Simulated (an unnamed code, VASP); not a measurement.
# Cross-check of CO2 between VASP and the unnamed code, part 3 of 3

Aim: how closely do two programs agree when they are given the same cell, functional and k mesh? The cell is taken from a series of runs on this material, whose earlier steps may have relaxed, scaled, displaced or heated it; both programs get it as it stands.

VASP 6.6.1 and the unnamed code.

So far: The structure; the unnamed code: zone-centre phonons, LDA; VASP: zone-centre phonons, LDA.

**3. VASP: zone-centre phonons, LDA (continued)**

Level of this step: LDA; plane waves and PAW (C, O) (VASP).

Parts of OUTCAR (step 3):

```text
ion  position               nearest neighbor table
   1  0.500  0.500  0.500-   3 1.16   4 1.16
   2  0.000  0.000  0.000-   5 1.16   6 1.16
   3  0.301  0.699  0.500-   1 1.16
   4  0.699  0.301  0.500-   1 1.16
   5  0.199  0.199  0.000-   2 1.16
   6  0.801  0.801  0.000-   2 1.16

  LATTYP: Found a simple tetragonal cell.
 ALAT       =     4.1168823906
 C/A-ratio  =     1.0535343103

 Subroutine GETGRP returns: Found 16 space group operations
 (whereof  8 operations were pure point group operations)

The static configuration has the point symmetry D_2h.
 The point group associated with its full space group is D_4h.

 Found     75 irreducible k-points:

   k-points           NKPTS =     75   k-points in BZ     NKDIM =     75   number of bands    NBANDS=     22

   dimension x,y,z NGX =    36 NGY =   36 NGZ =   36
   dimension x,y,z NGXF=    72 NGYF=   72 NGZF=   72

   ENCUT  =  600.0 eV  44.10 Ry    6.64 a.u.   8.22  8.22  8.66*2*pi/ulx,y,z

   NELECT =      32.0000    total number of electrons

 k-points in reciprocal lattice and weights: Automatic mesh
   0.00000000  0.00000000  0.00000000       0.002
   0.12500000  0.00000000  0.00000000       0.008
   0.25000000  0.00000000  0.00000000       0.008
   0.37500000  0.00000000  0.00000000       0.008
   0.50000000  0.00000000  0.00000000       0.004
   0.12500000  0.12500000  0.00000000       0.008
   0.25000000  0.12500000  0.00000000       0.016
   0.37500000  0.12500000  0.00000000       0.016
   0.50000000  0.12500000  0.00000000       0.008
[...]
0.50000000  0.37500000  0.50000000       0.008
   0.50000000  0.50000000  0.50000000       0.002

 average (electrostatic) potential at core
       1 -61.8972       2 -61.8972       3 -77.5775       4 -77.5775       5 -77.5775
       6 -77.5775

[...]
2    -0.63753    -1.01028     0.00000
    3     0.00000     0.00000    -0.39693

 Eigenvectors and eigenvalues of the dynamical matrix
 ----------------------------------------------------

   1 f  =   73.380388 THz   461.062577 2PiTHz 2447.706278 cm-1   303.476764 meV
             X         Y         Z           dx          dy          dz
      2.058441  2.058441  2.168638     0.603977   -0.604189    0.000000
      0.000000  0.000000  0.000000    -0.001117    0.016023   -0.000000
      1.237519  2.879363  2.168638    -0.259716    0.259760   -0.000000
      2.879363  1.237519  2.168638    -0.259716    0.259760    0.000000
      0.820922  0.820922  0.000000    -0.001434   -0.004975   -0.000000
      3.295960  3.295960  0.000000    -0.001434   -0.004975   -0.000000

   2 f  =   73.380388 THz   461.062577 2PiTHz 2447.706278 cm-1   303.476764 meV
             X         Y         Z           dx          dy          dz
      2.058441  2.058441  2.168638     0.016023    0.001117    0.000000
      0.000000  0.000000  0.000000    -0.604189   -0.603977    0.000000
      1.237519  2.879363  2.168638    -0.004975    0.001434   -0.000000
      2.879363  1.237519  2.168638    -0.004975    0.001434   -0.000000
      0.820922  0.820922  0.000000     0.259760    0.259716    0.000000
      3.295960  3.295960  0.000000     0.259760    0.259716   -0.000000

   3 f  =   42.077851 THz   264.382935 2PiTHz 1403.566031 cm-1   174.019931 meV
             X         Y         Z           dx          dy          dz
      2.058441  2.058441  2.168638     0.000000    0.000000   -0.000000
      0.000000  0.000000  0.000000    -0.000000   -0.000000    0.000000
      1.237519  2.879363  2.168638    -0.353553    0.353553   -0.000000
      2.879363  1.237519  2.168638     0.353553   -0.353553    0.000000
      0.820922  0.820922  0.000000    -0.353553   -0.353553    0.000000
      3.295960  3.295960  0.000000     0.353553    0.353553   -0.000000

   4 f  =   41.382968 THz   260.016859 2PiTHz 1380.387241 cm-1   171.146128 meV
             X         Y         Z           dx          dy          dz
      2.058441  2.058441  2.168638     0.000000    0.000000   -0.000000
      0.000000  0.000000  0.000000     0.000000    0.000000   -0.000000
      1.237519  2.879363  2.168638    -0.353553    0.353553    0.000000
      2.879363  1.237519  2.168638     0.353553   -0.353553   -0.000000
      0.820922  0.820922  0.000000     0.353553    0.353553    0.000000
      3.295960  3.295960  0.000000    -0.353553   -0.353553    0.000000

   5 f  =   18.032296 THz   113.300256 2PiTHz  601.492641 cm-1    74.575549 meV
             X         Y         Z           dx          dy          dz
      2.058441  2.058441  2.168638    -0.000000   -0.000000    0.603025
      0.000000  0.000000  0.000000     0.000000   -0.000000    0.603025
      1.237519  2.879363  2.168638     0.000000    0.000000   -0.261113
      2.879363  1.237519  2.168638     0.000000   -0.000000   -0.261113
      0.820922  0.820922  0.000000     0.000000    0.000000   -0.261113
      3.295960  3.295960  0.000000    -0.000000   -0.000000   -0.261113

   6 f  =   17.679054 THz   111.080771 2PiTHz  589.709761 cm-1    73.114659 meV
             X         Y         Z           dx          dy          dz
      2.058441  2.058441  2.168638     0.003942   -0.010610    0.000000
      0.000000  0.000000  0.000000     0.603243   -0.603324   -0.000000
      1.237519  2.879363  2.168638    -0.001827    0.004709   -0.000000
      2.879363  1.237519  2.168638    -0.001827    0.004709   -0.000000
      0.820922  0.820922  0.000000    -0.260711    0.260747    0.000000
      3.295960  3.295960  0.000000    -0.260711    0.260747    0.000000

   7 f  =   17.679054 THz   111.080771 2PiTHz  589.709761 cm-1    73.114659 meV
             X         Y         Z           dx          dy          dz
      2.058441  2.058441  2.168638    -0.603324   -0.603243    0.000000
      0.000000  0.000000  0.000000    -0.010610   -0.003942   -0.000000
      1.237519  2.879363  2.168638     0.260747    0.260711    0.000000
      2.879363  1.237519  2.168638     0.260747    0.260711   -0.000000
      0.820922  0.820922  0.000000     0.004709    0.001827    0.000000
      3.295960  3.295960  0.000000     0.004709    0.001827    0.000000

   8 f  =   17.629653 THz   110.770380 2PiTHz  588.061941 cm-1    72.910355 meV
             X         Y         Z           dx          dy          dz
      2.058441  2.058441  2.168638    -0.000000    0.000000    0.588454
      0.000000  0.000000  0.000000    -0.000000    0.000000   -0.588454
      1.237519  2.879363  2.168638    -0.000000   -0.000000   -0.277238
      2.879363  1.237519  2.168638     0.000000   -0.000000   -0.277238
      0.820922  0.820922  0.000000     0.000000   -0.000000    0.277238
      3.295960  3.295960  0.000000     0.000000   -0.000000    0.277238

   9 f  =    4.926963 THz    30.957020 2PiTHz  164.345785 cm-1    20.376271 meV
             X         Y         Z           dx          dy          dz
      2.058441  2.058441  2.168638     0.000000    0.000000    0.000000
      0.000000  0.000000  0.000000     0.000000    0.000000   -0.000000
      1.237519  2.879363  2.168638     0.353553    0.353553    0.000000
      2.879363  1.237519  2.168638    -0.353553   -0.353553    0.000000
      0.820922  0.820922  0.000000     0.353553   -0.353553   -0.000000
      3.295960  3.295960  0.000000    -0.353553    0.353553   -0.000000

  10 f  =    4.633833 THz    29.115234 2PiTHz  154.568047 cm-1    19.163987 meV
             X         Y         Z           dx          dy          dz
      2.058441  2.058441  2.168638     0.000000   -0.000000    0.392073
      0.000000  0.000000  0.000000    -0.000000    0.000000   -0.392073
      1.237519  2.879363  2.168638    -0.000000   -0.000000    0.416100
      2.879363  1.237519  2.168638     0.000000    0.000000    0.416100
      0.820922  0.820922  0.000000    -0.000000    0.000000   -0.416100
      3.295960  3.295960  0.000000     0.000000   -0.000000   -0.416100

  11 f  =    3.776353 THz    23.727527 2PiTHz  125.965587 cm-1    15.617735 meV
             X         Y         Z           dx          dy          dz
      2.058441  2.058441  2.168638     0.170955   -0.325055   -0.000000
      0.000000  0.000000  0.000000    -0.170349    0.324736    0.000000
      1.237519  2.879363  2.168638     0.201331   -0.379724    0.000000
      2.879363  1.237519  2.168638     0.201331   -0.379724   -0.000000
      0.820922  0.820922  0.000000    -0.196138    0.376996    0.000000
      3.295960  3.295960  0.000000    -0.196138    0.376996   -0.000000

  12 f  =    3.776353 THz    23.727527 2PiTHz  125.965587 cm-1    15.617735 meV
             X         Y         Z           dx          dy          dz
      2.058441  2.058441  2.168638    -0.324736   -0.170349    0.000000
      0.000000  0.000000  0.000000     0.325055    0.170955   -0.000000
      1.237519  2.879363  2.168638    -0.376996   -0.196138   -0.000000
      2.879363  1.237519  2.168638    -0.376996   -0.196138    0.000000
      0.820922  0.820922  0.000000     0.379724    0.201331    0.000000
      3.295960  3.295960  0.000000     0.379724    0.201331   -0.000000

  13 f  =    2.813822 THz    17.679766 2PiTHz   93.859002 cm-1    11.637028 meV
             X         Y         Z           dx          dy          dz
      2.058441  2.058441  2.168638     0.000000    0.000000   -0.000000
      0.000000  0.000000  0.000000    -0.000000   -0.000000    0.000000
      1.237519  2.879363  2.168638     0.000000    0.000000   -0.010049
      2.879363  1.237519  2.168638    -0.000000   -0.000000    0.010049
      0.820922  0.820922  0.000000    -0.000000    0.000000    0.707035
      3.295960  3.295960  0.000000     0.000000   -0.000000   -0.707035
    [... 43 further lines ...]
      0.820922  0.820922  0.000000     0.173516    0.387628   -0.000000
      3.295960  3.295960  0.000000     0.173516    0.387628   -0.000000

 MACROSCOPIC STATIC DIELECTRIC TENSOR IONIC CONTRIBUTION
 ------------------------------------------------------
           0.414816     0.000000    -0.000000
           0.000000     0.414816    -0.000000
          -0.000000    -0.000000     0.267041
 ------------------------------------------------------

 ELASTIC MODULI CONTR FROM IONIC RELAXATION (kBar)
 Direction    XX          YY          ZZ          XY          YZ          ZX
 --------------------------------------------------------------------------------
 XX       -3303.1635  -3037.7686     63.8278      0.0000     -0.0000     -0.0000
 YY       -3037.7686  -3303.1635     63.8278     -0.0000      0.0000     -0.0000
 ZZ          63.8278     63.8278     -1.2850      0.0000      0.0000      0.0000
 XY          -0.0000     -0.0000      0.0000  -3139.8413     -0.0000     -0.0000
 YZ          -0.0000      0.0000      0.0000     -0.0000    -32.9829     -0.0000
 ZX          -0.0000     -0.0000      0.0000     -0.0000     -0.0000    -36.3055
 --------------------------------------------------------------------------------

 PIEZOELECTRIC TENSOR IONIC CONTR  for field in x, y, z        (C/m^2)
          XX          YY          ZZ          XY          YZ          ZX
  --------------------------------------------------------------------------------
  x     0.00000     0.00000    -0.00000    -0.00000    -0.00000     0.00000
  y    -0.00000    -0.00000     0.00000     0.00000     0.00000    -0.00000
  z     0.00000    -0.00000     0.00000     0.00000     0.00000     0.00000
```

**4. Differences**

Known differences besides the potentials themselves: fixed occupations in the unnamed code, narrow Gaussian smearing in VASP; VASP's response is taken on the typed mesh, the unnamed code refines its own for the field response alone; the cutoff is 1142.88 eV in the unnamed code and 600 eV in VASP; VASP's log shows a relativistic correction to its local exchange, the unnamed code's none. Total energies have different zeros and are not compared.

Both answers:

```
                                    quantity  unnamed  VASP  difference
                                       ε∞ xx    2.39   2.40     -0.20 %
                                       ε∞ yy    2.39   2.40     -0.20 %
                                       ε∞ zz    1.92   1.92     -0.25 %
Born charge of C1 (mean of the diagonal) (e)    1.62   1.61        0.00
Born charge of O3 (mean of the diagonal) (e)   -0.81  -0.81        0.00
```

Zone-centre modes by rising frequency (cm⁻¹; imaginary ones negative):

```
program                                                                                                                       modes
 unnamed  0.0, 0.0, 0.0, 122.7, 122.7, 128.0, 137.9, 137.9, 156.9, 190.1, 617.1, 618.6, 618.6, 630.8, 1350.6, 1353.2, 2377.5, 2377.5
   VASP  -0.8, -0.8, -0.1, 83.7, 93.9, 93.9, 126.0, 126.0, 154.6, 164.3, 588.1, 589.7, 589.7, 601.5, 1380.4, 1403.6, 2447.7, 2447.7
```

The two lists differ in the order or number of single and degenerate modes, so they aren't paired one by one; the r.m.s. figure in the results sets the two lists side by side in order.

**5. Outcome**

| Item | Value |
| --- | --- |
| r.m.s. difference of the optical zone-centre modes, each program's sorted by frequency (zone-centre phonons, LDA) | 38 cm⁻¹ |

The r.m.s. difference of the optical zone-centre modes, each program's sorted by frequency is 38 cm⁻¹ (zone-centre phonons, LDA). What causes the difference of the zone-centre phonons, LDA pair stays open here. Such differences can come from data sets, numerical settings and the points named under the comparisons, not from the functional's error against experiment.

Wall times of the underlying runs (LDA, CO2, 6 atoms, k-mesh 8×8×8), on shared hosts:

| program | run | cutoff | hardware | wall time |
| --- | --- | --- | --- | --- |
| VASP | DFPT phonons and dielectric response | 600 eV | 2 MPI ranks of Intel Xeon Platinum 8481C at 2.70GHz (Sapphire Rapids) | not given |
| unnamed code | DFPT phonons and Raman tensors | 1142.9 eV | 16 threads of Arm Neoverse N1 | 4.6 min |

[Lines on the potential files, build, host, timing and source positions are cut from VASP's logs without a mark.]

[Logs are printed without paths, hosts, clocks, repeated set-up lines and the standing remarks that a program may print on its own settings, such as how far it seeks lower states.]

[Hosts, paths, dates, database ids (printed as entryN), source tags and the programs' standing remarks are cut or masked in the printed files.]

[VASP runs that did not converge can be left out without a line of their own.]
